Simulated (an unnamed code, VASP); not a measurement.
# Al36Ga12HN48 (H transfer from N to N): VASP beside the unnamed code

One calculation is typed for both programs; each brings its own data sets. How far apart do they land? The unnamed-code run is a path of several images between two structures; VASP solves one of them, and the two are compared there.

Program: the unnamed code. Level of theory: plane waves, with VASP 6.6.1 beside it; PBEsol. Results are calculated unless marked as measured.

### 1. The starting structure

The cell holds 97 atoms: 36 Al, 12 Ga, 48 N and 1 H. Its edges and angles: a = 10.087 Å, b = 9.390 Å, c = 10.836 Å, α = 90.0°, β = 90.0°, γ = 90.0°. It derives from Al3GaN4 (Al3GaN4 (Pm)). Nearest the centre at fractional (0.437, 0.500, 0.502): H97 at 0.84 Å, Al26 at 1.26 Å, N86 at 1.49 Å, N59 at 1.51 Å, Al10 at 2.14 Å, Al30 at 2.57 Å, Al36 at 2.58 Å, N72 at 2.64 Å.

### 2. The unnamed code: path of images, PBEsol

The unnamed code runs on its default PAW (the set named soft_2) files.

With cell and atoms fixed, the geometry can't cause a difference; cores, projectors, grids and the points listed under the comparison can.

Contents of input.yaml:

```yaml
crystal:
  lattice:
    - [10.08692303, 0.0, 0.00025291]
    - [0.0, 9.39015873, 0.0]
    - [-0.00644803, 0.0, 10.83602103]
  atoms:
    - { symbol: Al, position: [0.25029415, 0.16643056, 0.08350801] }
    - { symbol: Al, position: [0.00064237, 0.16657843, 0.41710126] }
    - { symbol: Al, position: [0.00113406, 0.00012531, 0.16563849] }
    - { symbol: Ga, position: [0.24975383, -4.358e-05, 0.33265246] }
    - { symbol: "N", position: [0.05568866, 0.00014533, 0.33303161] }
    - { symbol: "N", position: [0.06180768, 0.16676711, 0.08342232] }
    - { symbol: "N", position: [0.31253617, 0.16672006, 0.42007483] }
    - { symbol: "N", position: [0.31219446, -3.183e-05, 0.16272258] }
    - { symbol: Al, position: [0.24989291, 0.16667881, 0.58315718] }
    - { symbol: Al, position: [0.00078054, 0.16646659, 0.91747738] }
    - { symbol: Al, position: [0.00121604, 0.00016626, 0.66587348] }
    - { symbol: Ga, position: [0.24958799, -0.00018469, 0.83294803] }
    - { symbol: "N", position: [0.05559193, 0.00010608, 0.83296421] }
    - { symbol: "N", position: [0.06121254, 0.16730629, 0.58355801] }
    - { symbol: "N", position: [0.31269279, 0.16649306, 0.9198778] }
    - { symbol: "N", position: [0.31189734, -6.064e-05, 0.66245102] }
    - { symbol: Al, position: [0.25036325, 0.50002411, 0.08361693] }
    - { symbol: Al, position: [-0.00155501, 0.50012656, 0.41609096] }
    - { symbol: Al, position: [0.00118549, 0.333451, 0.16509564] }
    - { symbol: Ga, position: [0.24940309, 0.33303837, 0.33276625] }
    - { symbol: "N", position: [0.05496213, 0.33385647, 0.33302566] }
    - { symbol: "N", position: [0.06188414, 0.50017759, 0.08326022] }
    - { symbol: "N", position: [0.31499108, 0.49987786, 0.42173066] }
    - { symbol: "N", position: [0.31206566, 0.33325017, 0.16270942] }
    - { symbol: Al, position: [0.24349378, 0.49995676, 0.58355212] }
    - { symbol: Al, position: [0.00055298, 0.50010876, 0.91751629] }
    - { symbol: Al, position: [-0.00103319, 0.33250883, 0.66606783] }
    - { symbol: Ga, position: [0.24917566, 0.33323743, 0.83334429] }
    - { symbol: "N", position: [0.05483026, 0.33347686, 0.83258941] }
    - { symbol: "N", position: [0.05751856, 0.50014308, 0.58323254] }
    - { symbol: "N", position: [0.31248202, 0.49986051, 0.91995019] }
    - { symbol: "N", position: [0.31334673, 0.33461613, 0.66211409] }
    - { symbol: Al, position: [0.25032515, 0.83358379, 0.08352858] }
    - { symbol: Al, position: [0.00066825, 0.83367383, 0.41709079] }
    - { symbol: Al, position: [0.00120348, 0.66685695, 0.16512248] }
    - { symbol: Ga, position: [0.24946106, 0.6667597, 0.33280194] }
    - { symbol: "N", position: [0.05504627, 0.66641386, 0.33304713] }
    - { symbol: "N", position: [0.06184392, 0.83354931, 0.08342625] }
    - { symbol: "N", position: [0.31250184, 0.83305817, 0.4200347] }
    - { symbol: "N", position: [0.31211255, 0.66666698, 0.16275192] }
    - { symbol: Al, position: [0.24988937, 0.83337636, 0.58316312] }
    - { symbol: Al, position: [0.00078838, 0.83372838, 0.91750521] }
    - { symbol: Al, position: [-0.00097054, 0.66776103, 0.66604457] }
    - { symbol: Ga, position: [0.24917078, 0.66656358, 0.83333223] }
    - { symbol: "N", position: [0.05480523, 0.66676573, 0.83258077] }
    - { symbol: "N", position: [0.06123734, 0.83303639, 0.58358488] }
    - { symbol: "N", position: [0.3127708, 0.83313864, 0.91995364] }
    - { symbol: "N", position: [0.31334529, 0.66521369, 0.66201136] }
    - { symbol: Al, position: [0.75113222, 0.1662427, 0.08336225] }
    - { symbol: Al, position: [0.49978067, 0.16607496, 0.41664477] }
    - { symbol: Al, position: [0.50077114, 0.00014217, 0.16593769] }
    - { symbol: Ga, position: [0.75005204, -7.923e-05, 0.33240876] }
    - { symbol: "N", position: [0.55560505, 9.745e-05, 0.33304327] }
    - { symbol: "N", position: [0.5623162, 0.16592179, 0.08345928] }
    - { symbol: "N", position: [0.81289467, 0.16632856, 0.4198157] }
    - { symbol: "N", position: [0.81244104, -6.86e-06, 0.16276858] }
    - { symbol: Al, position: [0.75127801, 0.16550347, 0.58281695] }
    - { symbol: Al, position: [0.50016327, 0.16527103, 0.9188101] }
    - { symbol: Al, position: [0.50027966, 0.00013143, 0.66570835] }
    - { symbol: Ga, position: [0.7501614, -6.207e-05, 0.83288264] }
    - { symbol: "N", position: [0.55549429, 0.00014147, 0.83254261] }
    - { symbol: "N", position: [0.56241282, 0.16519898, 0.58269874] }
[... 2 lines left out ...]
    - { symbol: Al, position: [0.75075618, 0.50003079, 0.08365295] }
    - { symbol: Al, position: [0.50152935, 0.5000887, 0.40289372] }
    - { symbol: Al, position: [0.50061004, 0.33220341, 0.163407] }
    - { symbol: Ga, position: [0.75097539, 0.33168278, 0.3315899] }
[... 4 lines left out ...]
    - { symbol: Al, position: [0.75450904, 0.50009925, 0.58317631] }
    - { symbol: Al, position: [0.49978131, 0.5000813, 0.91823736] }
    - { symbol: Al, position: [0.50116744, 0.32144056, 0.67199191] }
    - { symbol: Ga, position: [0.7506293, 0.33299932, 0.83453095] }
[... 7 lines left out ...]
    - { symbol: Ga, position: [0.75100254, 0.66824823, 0.33156818] }
[... 7 lines left out ...]
    - { symbol: Ga, position: [0.75066491, 0.66680167, 0.83454088] }
[... 4 lines left out ...]
    - { symbol: H, position: [0.45230605, 0.50094681, 0.57850057] }
basis:
  ecutwfc: 420
  xc_grid: 2
hamiltonian:
  xc: pbesol
kpoints:
  mp_grid: { grid: [1, 1, 1], shift: [0.25, 0.25, 0.25] }
magnetization:
  spin_polarized: true
  initial_magnetization: 1
  spin_locking: { lock_magnetization: hard }
scf:
  occupations: { method: fixed }
  max_iter: 120
output:
  forces: true
neb:
  images: 5
  f_tol: 0.04
  climbing: true
  initial_path: idpp
  max_iterations: 45
  order_check: false
  final_atoms:
[... 3 lines left out ...]
    - { symbol: Ga, position: [0.2494295, -0.00132722, 0.33210734] }
[... 7 lines left out ...]
    - { symbol: Ga, position: [0.25015699, 8.679e-05, 0.83305118] }
[... 7 lines left out ...]
    - { symbol: Ga, position: [0.24894599, 0.33341772, 0.33213485] }
[... 7 lines left out ...]
    - { symbol: Ga, position: [0.24936517, 0.33341486, 0.83489753] }
[... 7 lines left out ...]
    - { symbol: Ga, position: [0.24946313, 0.66817339, 0.33213598] }
[... 7 lines left out ...]
    - { symbol: Ga, position: [0.25015073, 0.66676299, 0.8330537] }
[... 7 lines left out ...]
    - { symbol: Ga, position: [0.74945346, 0.00037733, 0.33315473] }
[... 7 lines left out ...]
    - { symbol: Ga, position: [0.75003197, -9.436e-05, 0.83302153] }
[... 7 lines left out ...]
    - { symbol: Ga, position: [0.75169605, 0.33342371, 0.33247396] }
[... 5 lines left out ...]
    - { symbol: Al, position: [0.50097015, 0.50003608, 0.91664229] }
    - { symbol: Al, position: [0.50120006, 0.33347579, 0.66345448] }
    - { symbol: Ga, position: [0.74967584, 0.3334076, 0.83263023] }
[... 4 lines left out ...]
    - { symbol: Al, position: [0.75026681, 0.83339441, 0.08372788] }
    - { symbol: Al, position: [0.50109045, 0.83347758, 0.41731857] }
    - { symbol: Al, position: [0.50104581, 0.66649501, 0.16605611] }
    - { symbol: Ga, position: [0.74946616, 0.66644473, 0.33314744] }
    - { symbol: "N", position: [0.55546063, 0.66601411, 0.33351981] }
    - { symbol: "N", position: [0.5614592, 0.83345296, 0.08399909] }
    - { symbol: "N", position: [0.81244232, 0.83347454, 0.4199718] }
    - { symbol: "N", position: [0.81164978, 0.6666588, 0.16310538] }
    - { symbol: Al, position: [0.75045446, 0.83341384, 0.58366051] }
    - { symbol: Al, position: [0.5008873, 0.8334849, 0.9178575] }
    - { symbol: Al, position: [0.50128952, 0.66749994, 0.66619501] }
    - { symbol: Ga, position: [0.75002105, 0.66692979, 0.83301397] }
    - { symbol: "N", position: [0.55597924, 0.66723705, 0.83338572] }
    - { symbol: "N", position: [0.56160758, 0.83346298, 0.58353251] }
    - { symbol: "N", position: [0.81294968, 0.83347283, 0.92024203] }
    - { symbol: "N", position: [0.81271535, 0.66736013, 0.6633681] }
    - { symbol: H, position: [0.417617, 0.33345669, 0.50049696] }
```

Command:

```
$ dft run input.yaml --threads 32 --pin off --max-ram 84787MiB --backend cuda --events-out ev --progress --plain --runs-dir out --max-vram 78GiB
```

Numbers of over 12 decimals in the logs are rounded to 6 here.

Log:

```text
Warning: neb: disabling space-group detection — the band's intermediate images generally break the endpoint symmetry, so the full k-mesh is solved, and no spatial operation symmetrises the density, except that a semilocal band can use its path's symmetry ahead of convergence
Engine: dft, aarch64-unknown-linux-gnu
Pseudopotentials: kind: paw
Pseudopotential: Al, paw, valence charge 3, recommended cutoff 420 eV (normal), Al.paw
Pseudopotential: Ga, paw, valence charge 13, recommended cutoff 420 eV (normal), Ga.paw
Pseudopotential: N, paw, valence charge 5, recommended cutoff 420 eV (normal), N.paw
Pseudopotential: H, paw, valence charge 1, recommended cutoff 420 eV (normal), H.paw
Functional definition: PBEsol
  exchange = pbesol_x
  correlation = pbesol_c
parallel-image band execution: 3 concurrent image workers
NEB image 0
[...]
Crystal: 97 atoms, lattice volume = 1026.364 Å³
Basis set: ecut = 420 eV, 20007 PW (Γ), exchange–correlation on 144×128×150 points (8 copies of the dense FFT grid, shifted against one another)
Bands: 350, of which v1, the nominal top of the filled ones, is band 253 counted from 1 (252 counted from 0)
Symmetry: 1 space group operations
k-points: 1
Non-local potential: Al, projectors of the file, l = 0: 2, l = 1: 2, l = 2: 1
Non-local potential: Ga, projectors of the file, l = 0: 2, l = 1: 2, l = 2: 3, l = 3: 1
Non-local potential: N, projectors of the file, l = 0: 2, l = 1: 2, l = 2: 1
Non-local potential: H, projectors of the file, l = 0: 2, l = 1: 1
PAW form: soft (Blöchl's): semilocal exchange-correlation on the pseudo side does not see the compensation charge
PAW frozen core: Al, regenerated for the run's functional, and the local potential with it (the file was generated under x = pbe(κ = 0.804, μ = 0.219515), c = pbe(β = 0.066725))
PAW frozen core: Ga, regenerated for the run's functional, and the local potential with it (the file was generated under x = pbe(κ = 0.804, μ = 0.219515), c = pbe(β = 0.066725))
PAW frozen core: N, regenerated for the run's functional, and the local potential with it (the file was generated under x = pbe(κ = 0.804, μ = 0.219515), c = pbe(β = 0.066725))
PAW one-centre angular grid: Al, 110 points (default); XC on 64 Gauss nodes
PAW one-centre angular grid: Ga, 590 points (default); XC on 64 Gauss nodes
PAW one-centre angular grid: N, 110 points (default); XC on 64 Gauss nodes
PAW one-centre angular grid: H, 110 points (default); XC on 64 Gauss nodes
Initial density: superposition of atomic densities (chi_scale 0.1, normalization cell, long waves kept (reshape's long-wave potential 0.15 eV rms))
Starting moments: Σ|m| = 1 μB on 97 of 97 sites
Initial wavefunctions: pseudopotential atomic-orbital guess
[...]
Functional: x = pbesol(κ = 0.804, μ = 0.123457), c = pbesol(β = 0.046)
SCF iter   1: F=—  HF=-82154.198182 eV  |F-HF|=—  |Δ(HF+E_count)|=         —  Δρ=6.18e-2 (↑6.13e-2 ↓6.18e-2)  dr2=1.74e2  dr2_m=7.49e-3  M=1.000 μB ∫|m|=1.021 μB  β_m=0.30  ethr=3.10e-3  ⟨swp⟩=5.0  Hψ=2108  notcnv=0  defer=190
preconditioner: auto → Resta (q_TF=auto, 2.424 Å⁻¹)  ε∞=3.7  [insulator: Δε(μ)=0.938 eV  Ē_g=15.858 eV  n_scr=252 (ndim 8)  ℏωp=26.0 eV  f_vac=0.000  ε∞_Penn≈3.7]
spin=Collinear: Resta preconditioning applied to the charge; magnetization (m = ρ↑ − ρ↓) channel mixes plain (no charge-response kernel on spin).
SCF iter   2: F=—  HF=-82114.576417 eV  |F-HF|=—  |Δ(HF+E_count)|=    3.96e1  Δρ=3.25e-2 (↑3.20e-2 ↓3.25e-2)  dr2=4.60e1  dr2_m=3.69e-3  M=1.000 μB ∫|m|=1.022 μB  β_m=0.44  ethr=3.10e-3  ⟨swp⟩=2.5  Hψ=1229  notcnv=0  defer=189
[...]
SCF iter  11: F=-82099.991417 eV  HF=-82099.991417 eV  |F-HF|=9.85e-9  |Δ(HF+E_count)|=   2.70e-8  Δρ=1.04e-6 (↑1.04e-6 ↓9.72e-7)  dr2=3.26e-8  dr2_m=6.16e-11  M=1.000 μB ∫|m|=1.050 μB  ethr=1.98e-11  ⟨swp⟩=4.0  Hψ=1816  notcnv=0
SCF 1 converged in 11 iterations: F = -82099.991417 eV  dr2 = 3.26e-8
  greatest PAW one-centre occupation: 0.995 electrons in one spin orbital (limit 2), on the Ga atom at site 67 (counted from 0), in its partial waves of l = 2
[...]
NSCF: frozen V_eff on 1 k-points
NEB image 6
[...]
SCF 2 converged in 11 iterations: F = -82101.285670 eV  dr2 = 3.47e-8
[...]
SCF 5 converged in 11 iterations: F = -82100.175501 eV  dr2 = 3.27e-8
[...]
SCF 8 converged in 8 iterations: F = -82099.854072 eV  dr2 = 7.88e-8
[...]
SCF 11 converged in 8 iterations: F = -82100.884719 eV  dr2 = 3.34e-8
[...]
SCF 14 converged in 8 iterations: F = -82100.255762 eV  dr2 = 1.03e-8
[...]
SCF 17 converged in 7 iterations: F = -82101.171117 eV  dr2 = 3.04e-8
[...]
SCF 20 converged in 7 iterations: F = -82100.517196 eV  dr2 = 6.59e-9
[...]
SCF 23 converged in 8 iterations: F = -82100.086386 eV  dr2 = 3.78e-8
[...]
SCF 26 converged in 7 iterations: F = -82100.842982 eV  dr2 = 4.43e-9
[...]
SCF 29 converged in 7 iterations: F = -82100.228776 eV  dr2 = 7.64e-9
[...]
SCF 32 converged in 5 iterations: F = -82101.155371 eV  dr2 = 2.10e-8
[...]
SCF 35 converged in 8 iterations: F = -82100.412107 eV  dr2 = 5.15e-9
[...]
SCF 38 converged in 8 iterations: F = -82099.844550 eV  dr2 = 1.46e-8
[...]
SCF 41 converged in 5 iterations: F = -82100.793771 eV  dr2 = 3.37e-8
[...]
SCF 44 converged in 6 iterations: F = -82100.217902 eV  dr2 = 5.08e-9
[...]
SCF 47 converged in 5 iterations: F = -82101.145207 eV  dr2 = 1.77e-9
[...]
SCF 50 converged in 11 iterations: F = -82099.845800 eV  dr2 = 1.03e-9
[...]
- { symbol: Al, position: [0.249642, 0.833570, 0.583301] }
    - { symbol: Al, position: [0.000524269, 0.833434, 0.917169] }
    - { symbol: Al, position: [0.00207019, 0.667295, 0.665917] }
    - { symbol: Ga, position: [0.249027, 0.667265, 0.833748] }
    - { symbol: N, position: [0.055065, 0.666403, 0.833347] }
    - { symbol: N, position: [0.061134, 0.833581, 0.582918] }
    - { symbol: N, position: [0.313031, 0.833829, 0.920245] }
    - { symbol: N, position: [0.311370, 0.667547, 0.663737] }
    - { symbol: Al, position: [0.750581, 0.166182, 0.083377] }
    - { symbol: Al, position: [0.499831, 0.166621, 0.416946] }
    - { symbol: Al, position: [0.500407, -7.582068751171569e-5, 0.165924] }
    - { symbol: Ga, position: [0.749464, -0.000206466, 0.332552] }
    - { symbol: N, position: [0.555303, 2.5265553709273412e-5, 0.333164] }
    - { symbol: N, position: [0.561938, 0.165844, 0.083540] }
    - { symbol: N, position: [0.812331, 0.166232, 0.419624] }
    - { symbol: N, position: [0.811917, -0.000152149, 0.162949] }
    - { symbol: Al, position: [0.751391, 0.166037, 0.583114] }
    - { symbol: Al, position: [0.500335, 0.165288, 0.918356] }
    - { symbol: Al, position: [0.500650, -0.000323138, 0.665452] }
    - { symbol: Ga, position: [0.749962, -0.000284216, 0.832772] }
    - { symbol: N, position: [0.555731, -0.000161404, 0.832502] }
    - { symbol: N, position: [0.562321, 0.165740, 0.583003] }
    - { symbol: N, position: [0.812567, 0.166084, 0.919897] }
    - { symbol: N, position: [0.811768, -0.000293346, 0.662810] }
    - { symbol: Al, position: [0.750047, 0.499811, 0.083411] }
    - { symbol: Al, position: [0.499984, 0.500084, 0.407647] }
    - { symbol: Al, position: [0.500478, 0.332321, 0.164057] }
    - { symbol: Ga, position: [0.750822, 0.332630, 0.332298] }
    - { symbol: N, position: [0.556305, 0.332281, 0.331618] }
    - { symbol: N, position: [0.561192, 0.499878, 0.083290] }
    - { symbol: N, position: [0.812826, 0.499869, 0.419235] }
    - { symbol: N, position: [0.811615, 0.333162, 0.162378] }
    - { symbol: Al, position: [0.757722, 0.499950, 0.583774] }
    - { symbol: Al, position: [0.499812, 0.499858, 0.917545] }
    - { symbol: Al, position: [0.500362, 0.324741, 0.670148] }
    - { symbol: Ga, position: [0.750736, 0.332949, 0.833481] }
    - { symbol: N, position: [0.556178, 0.332541, 0.834405] }
    - { symbol: N, position: [0.561887, 0.500294, 0.584057] }
    - { symbol: N, position: [0.812396, 0.499733, 0.920092] }
    - { symbol: N, position: [0.812461, 0.332352, 0.663171] }
    - { symbol: Al, position: [0.750653, 0.833524, 0.083318] }
    - { symbol: Al, position: [0.499825, 0.833406, 0.416776] }
    - { symbol: Al, position: [0.500526, 0.667541, 0.163918] }
    - { symbol: Ga, position: [0.750796, 0.667085, 0.332280] }
    - { symbol: N, position: [0.556259, 0.667719, 0.331463] }
    - { symbol: N, position: [0.562036, 0.834067, 0.083417] }
    - { symbol: N, position: [0.812351, 0.833431, 0.419601] }
    - { symbol: N, position: [0.811535, 0.666487, 0.162353] }
    - { symbol: Al, position: [0.751264, 0.833453, 0.583031] }
    - { symbol: Al, position: [0.500361, 0.834267, 0.918194] }
    - { symbol: Al, position: [0.500332, 0.674380, 0.669720] }
    - { symbol: Ga, position: [0.750681, 0.666416, 0.833432] }
    - { symbol: N, position: [0.556094, 0.667101, 0.834236] }
    - { symbol: N, position: [0.562110, 0.833838, 0.582828] }
    - { symbol: N, position: [0.812693, 0.833314, 0.919825] }
    - { symbol: N, position: [0.812824, 0.667350, 0.663178] }
    - { symbol: H, position: [0.444186, 0.495844, 0.578215] }
```

The job ended after 40 s (1 × NVIDIA GB200 (shared by up to 2 runs) with 32 threads of Arm Neoverse V2, shared host; peak memory 2.6 GiB).

(Part 1 of 2 ends here.)

[Lines on the potential files, build, host, timing and source positions are cut from VASP's logs without a mark.]

[Logs are printed without paths, hosts, clocks, repeated set-up lines and the standing remarks that a program may print on its own settings, such as how far it seeks lower states.]

[Hosts, paths, dates, database ids (printed as entryN), source tags and the programs' standing remarks are cut or masked in the printed files.]

[VASP runs that did not converge can be left out without a line of their own.]
